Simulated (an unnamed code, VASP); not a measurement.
# LiHClF in two plane-wave programs, part 2 of 2

Wanted: the spread between two codes on one cell, functional and k mesh. The cell is taken from a series of runs on this material, whose earlier steps may have relaxed, scaled, displaced or heated it; both programs get it as it stands.

VASP 6.6.1 and the unnamed code.

So far: The starting structure; the unnamed code: dielectric response, PBE.

The structure was built from a prototype and need not be the compound's stable phase.

### 3. VASP: dielectric response, PBE

Level of this step: PBE; plane waves and PAW (Cl, F, Li_sv, H) (VASP).

The same cell, functional and mesh now go to VASP, with its own data sets.

Lines of VASP's logs that name or quote its potential files are left out.

File INCAR:

```
SYSTEM = LiHClF
PREC = Accurate
ENCUT = 650
EDIFF = 1E-08
NELM = 120
ISMEAR = 0
SIGMA = 0.01
LREAL = .FALSE.
ALGO = Normal
GGA = PE
NBANDS = 15
LORBIT = 11
LWAVE = .FALSE.
LCHARG = .FALSE.
ISIF = 2
LEPSILON = .TRUE.
LASPH = .TRUE.
GGA_COMPAT = .FALSE.
EFERMI = MIDGAP
KPAR = 2
```

File POSCAR:

```
LiHClF
1.0
    1.8534545031      1.0700924563      5.2432479221
   -1.8534545031      1.0700924563      5.2432479221
    0.0000000000     -2.1401849126      5.2432479221
Cl F Li H
1 1 1 1
Direct
    0.5986717531      0.5986717531      0.5986717531
    0.4187756475      0.4187756475      0.4187756475
    0.0003413553      0.0003413553      0.0003413553
    0.4822112441      0.4822112441      0.4822112441
```

File KPOINTS:

```
Automatic mesh
0
Gamma
7 7 7
0 0 0
```

Potentials, in the order of the species: Cl, F, Li_sv and H (PBE family, release 64).

Launch:

```
$ mpirun -np 2 vasp_std
```

Numbers of over 12 decimals in the logs are rounded to 6 here.

What it wrote:

```text
[banner, memory and clock lines left out]
running    2 mpi-ranks, on    1 nodes
 distrk:  each k-point on    1 cores,    2 groups
 distr:  one band on    1 cores,    1 groups

 POSCAR found type information on POSCAR ClF LiH
 POSCAR found :  4 types and       4 ions
 LDA part: xc-table for (Slater+PW92), standard interpolation
 POSCAR, INCAR and KPOINTS ok, starting setup
 FFT: planning ... GRIDC
 FFT: planning ... GRID_SOFT
 FFT: planning ... GRID
 WAVECAR not read
 entering main loop
       N       E                     dE             d eps       ncg     rms          rms(c)
DAV:   1     0.115407208226E+03    0.11541E+03   -0.89222E+03  1320   0.128E+03
DAV:   2    -0.846152103291E+01   -0.12387E+03   -0.11810E+03  1740   0.246E+02
DAV:   3    -0.160650059944E+02   -0.76035E+01   -0.75699E+01  1864   0.668E+01
DAV:   4    -0.163914340725E+02   -0.32643E+00   -0.32620E+00  1886   0.121E+01
DAV:   5    -0.163952136889E+02   -0.37796E-02   -0.37794E-02  1869   0.135E+00    0.529E+00
DAV:   6    -0.157237895760E+02    0.67142E+00   -0.18833E+00  1586   0.105E+01    0.262E+00
DAV:   7    -0.156943659109E+02    0.29424E-01   -0.11638E-01  1831   0.250E+00    0.171E+00
DAV:   8    -0.156960501133E+02   -0.16842E-02   -0.35512E-02  1670   0.167E+00    0.385E-01
DAV:   9    -0.156981857950E+02   -0.21357E-02   -0.37457E-03  1439   0.528E-01    0.978E-02
DAV:  10    -0.156987866240E+02   -0.60083E-03   -0.50525E-04  1572   0.215E-01    0.683E-02
DAV:  11    -0.156989630985E+02   -0.17647E-03   -0.27142E-04  1439   0.153E-01    0.213E-02
DAV:  12    -0.156989699793E+02   -0.68808E-05   -0.31250E-05  1831   0.472E-02    0.748E-03
DAV:  13    -0.156989725805E+02   -0.26012E-05   -0.33068E-06  1481   0.177E-02    0.245E-03
DAV:  14    -0.156989729255E+02   -0.34500E-06   -0.51298E-07  1817   0.591E-03    0.152E-03
DAV:  15    -0.156989729605E+02   -0.34959E-07   -0.40963E-08  1579   0.189E-03    0.624E-04
DAV:  16    -0.156989729774E+02   -0.16877E-07   -0.12330E-08  1403   0.953E-04    0.135E-04
DAV:  17    -0.156989729705E+02    0.68776E-08   -0.85660E-10   968   0.273E-04
   1 F= -.15698973E+02 E0= -.15698973E+02  d E =0.000000E+00
 Linear response reoptimize wavefunctions to high precision
DAV:   1    -0.156989729708E+02   -0.29195E-09   -0.24502E-10  1409   0.154E-04
DAV:   2    -0.156989729708E+02   -0.27512E-10   -0.29595E-11   765   0.520E-05
 Linear response G [H, r] |phi>, progress :
  Direction:   1
       N       E                     dE             d eps       ncg     rms
RMM:   1    -0.533395977333E+02   -0.53340E+02    0.29966E+02  1896   0.195E+02
RMM:   2    -0.628509024027E+02   -0.95113E+01   -0.25677E+01  2725   0.294E+01
RMM:   3    -0.632008115828E+02   -0.34991E+00   -0.12668E+00  2974   0.771E+00
RMM:   4    -0.632549884650E+02   -0.54177E-01   -0.22784E-01  3155   0.278E+00
RMM:   5    -0.632646760615E+02   -0.96876E-02   -0.34101E-02  3176   0.106E+00
RMM:   6    -0.632660066058E+02   -0.13305E-02   -0.49048E-03  3236   0.425E-01
RMM:   7    -0.632661880264E+02   -0.18142E-03   -0.74332E-04  3217   0.144E-01
RMM:   8    -0.632662220989E+02   -0.34072E-04   -0.74168E-05  3157   0.592E-02
RMM:   9    -0.632662286465E+02   -0.65476E-05   -0.33677E-04  3154   0.248E-02
RMM:  10    -0.632662299797E+02   -0.13331E-05   -0.19644E-04  3181   0.109E-02
RMM:  11    -0.632662303308E+02   -0.35112E-06   -0.21152E-04  3166   0.497E-03
RMM:  12    -0.632662303026E+02    0.28210E-07   -0.17703E-04  3127   0.231E-03
RMM:  13    -0.632662303372E+02   -0.34643E-07   -0.59330E-05  3004   0.108E-03
RMM:  14    -0.632662303312E+02    0.59951E-08   -0.34139E-05  2912   0.506E-04
RMM:  15    -0.632662303350E+02   -0.37883E-08   -0.89333E-06  2656   0.245E-04
RMM:  16    -0.632662303398E+02   -0.48415E-08   -0.79484E-06  2355   0.125E-04
RMM:  17    -0.632662303369E+02    0.29581E-08   -0.18735E-06  1998   0.756E-05
RMM:  18    -0.632662303238E+02    0.13055E-07   -0.63202E-07  1808   0.575E-05
RMM:  19    -0.632662303234E+02    0.44747E-09    0.18817E-08  1668   0.512E-05
 Linear response G [H, r] |phi>, progress :
  Direction:   2
       N       E                     dE             d eps       ncg     rms
RMM:   1    -0.526956002052E+02   -0.52696E+02    0.32708E+02  1910   0.198E+02
RMM:   2    -0.621646984629E+02   -0.94691E+01   -0.23641E+01  2792   0.284E+01
RMM:   3    -0.625465936010E+02   -0.38190E+00   -0.13147E+00  3106   0.768E+00
RMM:   4    -0.626020879912E+02   -0.55494E-01   -0.25099E-01  3273   0.287E+00
RMM:   5    -0.626127023412E+02   -0.10614E-01   -0.36500E-02  3293   0.109E+00
RMM:   6    -0.626140506013E+02   -0.13483E-02   -0.59963E-03  3367   0.445E-01
RMM:   7    -0.626142501871E+02   -0.19959E-03   -0.10138E-03  3362   0.152E-01
RMM:   8    -0.626142868067E+02   -0.36620E-04   -0.77665E-05  3328   0.636E-02
RMM:   9    -0.626142939693E+02   -0.71626E-05   -0.17234E-04  3352   0.271E-02
RMM:  10    -0.626142955190E+02   -0.15496E-05    0.45023E-05  3363   0.120E-02
[...]
RMM:  13    -0.626198477999E+02   -0.20798E-07    0.23757E-05  3304   0.139E-03
RMM:  14    -0.626198478014E+02   -0.15120E-08    0.16917E-05  3141   0.652E-04
RMM:  15    -0.626198477915E+02    0.99195E-08    0.67437E-06  2975   0.325E-04
RMM:  16    -0.626198477926E+02   -0.10864E-08    0.32175E-06  2688   0.168E-04
[...]
dielectric tensor                  component  2 :    -0.181     2.279    -0.082
 Linear response to external field (no local field effect), progress :
  Direction:   3
       N       E                     dE             d eps       ncg     rms          rms(c)
RMM:   1    -0.280153983045E+00   -0.28015E+00   -0.88730E-01  2949   0.307E+00
RMM:   2    -0.283390995868E+00   -0.32370E-02   -0.19409E-02  2889   0.711E-01
RMM:   3    -0.284319813887E+00   -0.92882E-03   -0.38882E-03  3143   0.254E-01
RMM:   4    -0.284503849517E+00   -0.18404E-03   -0.69373E-04  3257   0.105E-01
RMM:   5    -0.284535173804E+00   -0.31324E-04   -0.13868E-04  3302   0.448E-02
RMM:   6    -0.284541262053E+00   -0.60882E-05   -0.29171E-05  3273   0.192E-02
RMM:   7    -0.284542516028E+00   -0.12540E-05   -0.99965E-06  3182   0.856E-03
RMM:   8    -0.284542810456E+00   -0.29443E-06   -0.11691E-05  3219   0.389E-03
RMM:   9    -0.284542874496E+00   -0.64040E-07   -0.14371E-05  3219   0.182E-03
RMM:  10    -0.284542889782E+00   -0.15286E-07   -0.58961E-06  3088   0.858E-04
RMM:  11    -0.284542893740E+00   -0.39585E-08   -0.42365E-06  2815   0.419E-04
RMM:  12    -0.284542894723E+00   -0.98244E-09   -0.13318E-06  2524   0.213E-04
RMM:  13    -0.284542895113E+00   -0.39003E-09   -0.87869E-07  2320   0.121E-04
RMM:  14    -0.284542895386E+00   -0.27354E-09   -0.30432E-07  2171   0.766E-05
RMM:  15    -0.284542895220E+00    0.16665E-09   -0.18246E-07  2009   0.579E-05
RMM:  16    -0.284542895195E+00    0.24850E-10   -0.40607E-08  1821   0.502E-05
 change of polarisation eV/A/(eV/A) component  3 :    -0.008    -0.028     0.569
 dielectric tensor                  component  3 :    -0.024    -0.082     2.650
 Linear response to external field, progress :
  Direction:   1
       N       E                     dE             d eps       ncg     rms          rms(c)
RMM:   1    -0.214941268674E+00   -0.21494E+00   -0.55857E-01 11970   0.274E+00
RMM:   2    -0.222561616813E+00   -0.76203E-02   -0.24628E-02 11768   0.751E-01    0.109E+00
RMM:   3    -0.199258128170E+00    0.23303E-01   -0.42522E-02 10927   0.911E-01    0.542E-01
RMM:   4    -0.207393315684E+00   -0.81352E-02   -0.22320E-02 11313   0.693E-01    0.196E-01
RMM:   5    -0.218143621876E+00   -0.10750E-01   -0.22736E-03 11296   0.320E-01    0.362E-02
RMM:   6    -0.217935280835E+00    0.20834E-03   -0.50505E-04 12426   0.115E-01    0.157E-02
RMM:   7    -0.218590846650E+00   -0.65557E-03   -0.92755E-05 12266   0.518E-02    0.397E-03
RMM:   8    -0.218681903252E+00   -0.91057E-04   -0.18724E-05 12908   0.187E-02    0.113E-03
RMM:   9    -0.218690921114E+00   -0.90179E-05   -0.71986E-06 13413   0.800E-03    0.540E-04
RMM:  10    -0.218691146112E+00   -0.22500E-06   -0.13804E-05 13635   0.367E-03    0.552E-04
RMM:  11    -0.218691073970E+00    0.72141E-07   -0.36194E-06 13283   0.176E-03    0.118E-04
RMM:  12    -0.218690115235E+00    0.95874E-06   -0.45202E-06 13514   0.795E-04    0.535E-05
RMM:  13    -0.218689608181E+00    0.50705E-06   -0.85251E-07 13246   0.367E-04    0.180E-05
RMM:  14    -0.218689621121E+00   -0.12941E-07   -0.12922E-06 11858   0.166E-04    0.397E-06
 change of polarisation eV/A/(eV/A) component  1 :     0.385     0.000     0.000
 dielectric tensor                  component  1 :     2.118     0.000     0.000
 Linear response to external field, progress :
  Direction:   2
       N       E                     dE             d eps       ncg     rms          rms(c)
RMM:   1    -0.215074498840E+00   -0.21507E+00   -0.55991E-01  6969   0.273E+00
RMM:   2    -0.222562562369E+00   -0.74881E-02   -0.24629E-02  6862   0.746E-01    0.109E+00
RMM:   3    -0.199333949635E+00    0.23229E-01   -0.43224E-02  6357   0.911E-01    0.542E-01
RMM:   4    -0.207340422066E+00   -0.80065E-02   -0.21656E-02  6588   0.692E-01    0.196E-01
RMM:   5    -0.218147731364E+00   -0.10807E-01   -0.22302E-03  6561   0.319E-01    0.358E-02
RMM:   6    -0.217932732256E+00    0.21500E-03   -0.49237E-04  7281   0.116E-01    0.158E-02
RMM:   7    -0.218593832220E+00   -0.66110E-03   -0.89821E-05  7169   0.516E-02    0.427E-03
RMM:   8    -0.218680155039E+00   -0.86323E-04   -0.17152E-05  7601   0.188E-02    0.101E-03
RMM:   9    -0.218690464455E+00   -0.10309E-04   -0.95403E-06  7830   0.811E-03    0.527E-04
RMM:  10    -0.218690452712E+00    0.11743E-07   -0.98785E-06  8023   0.373E-03    0.526E-04
RMM:  11    -0.218690659125E+00   -0.20641E-06   -0.27540E-06  7813   0.177E-03    0.116E-04
RMM:  12    -0.218689950596E+00    0.70853E-06   -0.39633E-06  7985   0.806E-04    0.585E-05
RMM:  13    -0.218689428481E+00    0.52211E-06   -0.93606E-07  7808   0.368E-04    0.120E-05
RMM:  14    -0.218689355997E+00    0.72484E-07   -0.10935E-06  7157   0.169E-04    0.701E-06
 change of polarisation eV/A/(eV/A) component  2 :    -0.017     0.385     0.000
 dielectric tensor                  component  2 :    -0.048     2.118     0.000
 Linear response to external field, progress :
  Direction:   3
       N       E                     dE             d eps       ncg     rms          rms(c)
RMM:   1    -0.280153983045E+00   -0.28015E+00   -0.88730E-01  2949   0.307E+00
RMM:   2    -0.283390995914E+00   -0.32370E-02   -0.19409E-02  2889   0.711E-01    0.135E+00
RMM:   3    -0.243005147994E+00    0.40386E-01   -0.64512E-02  2708   0.134E+00    0.617E-01
RMM:   4    -0.247541748721E+00   -0.45366E-02   -0.17448E-02  2929   0.595E-01    0.245E-01
RMM:   5    -0.254351486374E+00   -0.68097E-02   -0.11809E-03  2984   0.218E-01    0.885E-02
RMM:   6    -0.259312299320E+00   -0.49608E-02   -0.28218E-04  2903   0.127E-01    0.356E-02
RMM:   7    -0.260101169906E+00   -0.78887E-03   -0.66814E-05  2881   0.537E-02    0.311E-03
RMM:   8    -0.260228244350E+00   -0.12707E-03   -0.14714E-05  3276   0.193E-02    0.182E-03
RMM:   9    -0.260203187658E+00    0.25057E-04   -0.10453E-05  3114   0.868E-03    0.731E-04
RMM:  10    -0.260199612084E+00    0.35756E-05   -0.48938E-06  3401   0.346E-03    0.271E-04
RMM:  11    -0.260194537199E+00    0.50749E-05    0.45893E-07  3396   0.150E-03    0.113E-04
RMM:  12    -0.260194127422E+00    0.40978E-06   -0.68494E-07  3403   0.661E-04    0.342E-05
RMM:  13    -0.260193790178E+00    0.33724E-06   -0.30660E-07  3160   0.304E-04    0.194E-05
RMM:  14    -0.260193582017E+00    0.20816E-06   -0.14157E-07  3038   0.149E-04    0.758E-06
 change of polarisation eV/A/(eV/A) component  3 :    -0.008    -0.027     0.466
 dielectric tensor                  component  3 :    -0.024    -0.079     2.352
 Born effective charges drift removed
```

Parts of OUTCAR (step 3):

```text
ion  position               nearest neighbor table
   1  0.599  0.599  0.599-   3 2.39   3 2.39   3 2.39
   2  0.419  0.419  0.419-   4 1.00
   3  0.000  0.000  0.000-   1 2.39   1 2.39   1 2.39
   4  0.482  0.482  0.482-   2 1.00

  LATTYP: Found a trigonal (rhomboedric) cell.
 ALAT       =     5.6632181869
 COS(alpha) =     0.7857764227

 Subroutine GETGRP returns: Found  6 space group operations
 (whereof  6 operations were pure point group operations)

The static configuration has the point symmetry C_3v.

 Found     44 irreducible k-points:

   k-points           NKPTS =     44   k-points in BZ     NKDIM =     44   number of bands    NBANDS=     15

   dimension x,y,z NGX =    48 NGY =   48 NGZ =   48
   dimension x,y,z NGXF=    96 NGYF=   96 NGZF=   96

   ENCUT  =  650.0 eV  47.77 Ry    6.91 a.u.  11.77 11.77 11.77*2*pi/ulx,y,z

   NELECT =      18.0000    total number of electrons

 k-points in reciprocal lattice and weights: Automatic mesh
   0.00000000  0.00000000  0.00000000       0.003
   0.14285714 -0.00000000  0.00000000       0.017
   0.28571429 -0.00000000  0.00000000       0.017
   0.42857143  0.00000000  0.00000000       0.017
   0.14285714  0.14285714  0.00000000       0.017
   0.28571429  0.14285714  0.00000000       0.035
   0.42857143  0.14285714  0.00000000       0.035
  -0.42857143  0.14285714 -0.00000000       0.035
  -0.28571429  0.14285714  0.00000000       0.035
[...]
0.42857143  0.42857143  0.42857143       0.006
  -0.42857143  0.42857143  0.42857143       0.017

 average (electrostatic) potential at core
       1 -94.6921       2 -80.3665       3 -64.2161       4 -39.4175

  Total       -0.0946571     -0.0946571      0.0117342      0.0000000      0.0000000      0.0000000
  in kB       -2.4305752     -2.4305752      0.3013069      0.0000000      0.0000000      0.0000000
  external PRESSURE =      -1.5199478 kB  Pullay stress =       0.0000000 kB

  energy-cutoff  :      650.00
  volume of cell :       62.40
      direct lattice vectors                 reciprocal lattice vectors
     1.853454503  1.070092456  5.243247922     0.269766535  0.155749782  0.063573826
    -1.853454503  1.070092456  5.243247922    -0.269766535  0.155749782  0.063573826
     0.000000000 -2.140184913  5.243247922     0.000000000 -0.311499564  0.063573826

 POSITION                                       TOTAL-FORCE (eV/Angst)
 -----------------------------------------------------------------------------------
      0.00000      0.00000      9.41695         0.000000      0.000000     -0.030032
      0.00000      0.00000      6.58723         0.000000     -0.000000     -0.160147
      0.00000      0.00000      0.00537         0.000000     -0.000000      0.007399
      0.00000      0.00000      7.58506         0.000000     -0.000000      0.182780
 -----------------------------------------------------------------------------------
    total drift:                                0.000000     -0.000000      0.000149

 MACROSCOPIC STATIC DIELECTRIC TENSOR (including local field effects in DFT)
 ------------------------------------------------------
           2.117624     0.000000     0.000000
           0.000000     2.117624     0.000000
          -0.000000     0.000000     2.352478
 ------------------------------------------------------

 PIEZOELECTRIC TENSOR (including local field effects)  for field in x, y, z        (C/m^2)
          XX          YY          ZZ          XY          YZ          ZX
  --------------------------------------------------------------------------------
  x     0.00000     0.00000     0.00000    -0.06712     0.00000     0.03014
  y    -0.06712     0.06712     0.00000     0.00000     0.03014     0.00000
  z     0.05154     0.05154     0.02192     0.00000     0.00000     0.00000

 BORN EFFECTIVE CHARGES (including local field effects) (in |e|, cummulative output)
 ---------------------------------------------------------------------------------
 ion    1
    1    -0.85915     0.00000     0.00000
    2     0.00000    -0.85915     0.00000
    3     0.00000     0.00000    -1.20420
 ion    2
    1    -0.54247     0.00000     0.00000
    2     0.00000    -0.54247     0.00000
    3     0.00000     0.00000    -1.76713
 ion    3
    1     1.13669     0.00000     0.00000
    2     0.00000     1.13669     0.00000
    3     0.00000     0.00000     0.99763
 ion    4
    1     0.26493     0.00000     0.00000
    2     0.00000     0.26493     0.00000
    3     0.00000     0.00000     1.97370
```

### 4. Differences

Known differences besides the potentials themselves: fixed occupations in the unnamed code, narrow Gaussian smearing in VASP; the cutoff is 420 eV in the unnamed code and 650 eV in VASP. Total energies have different zeros and are not compared.

Both answers:

```csv
quantity,unnamed code,VASP,difference
ε∞ xx,2.11,2.12,-0.16 %
ε∞ yy,2.11,2.12,-0.16 %
ε∞ zz,2.35,2.35,-0.16 %
```

### 5. What came out

| Item | Value |
| --- | --- |
| difference in ε∞ xx (dielectric response, PBE) | -0.16 % |

In words: The difference in ε∞ xx is -0.16 % (dielectric response, PBE), within the 5 % picked in this series as the mark of a large difference. How closely two codes agree says nothing of how well the functional describes the real material.

[Lines on the potential files, build, host, timing and source positions are cut from VASP's logs without a mark.]

[Logs are printed without paths, hosts, clocks, repeated set-up lines and the standing remarks that a program may print on its own settings, such as how far it seeks lower states.]

[Hosts, paths, dates, database ids (printed as entryN), source tags and the programs' standing remarks are cut or masked in the printed files.]

[VASP runs that did not converge can be left out without a line of their own.]
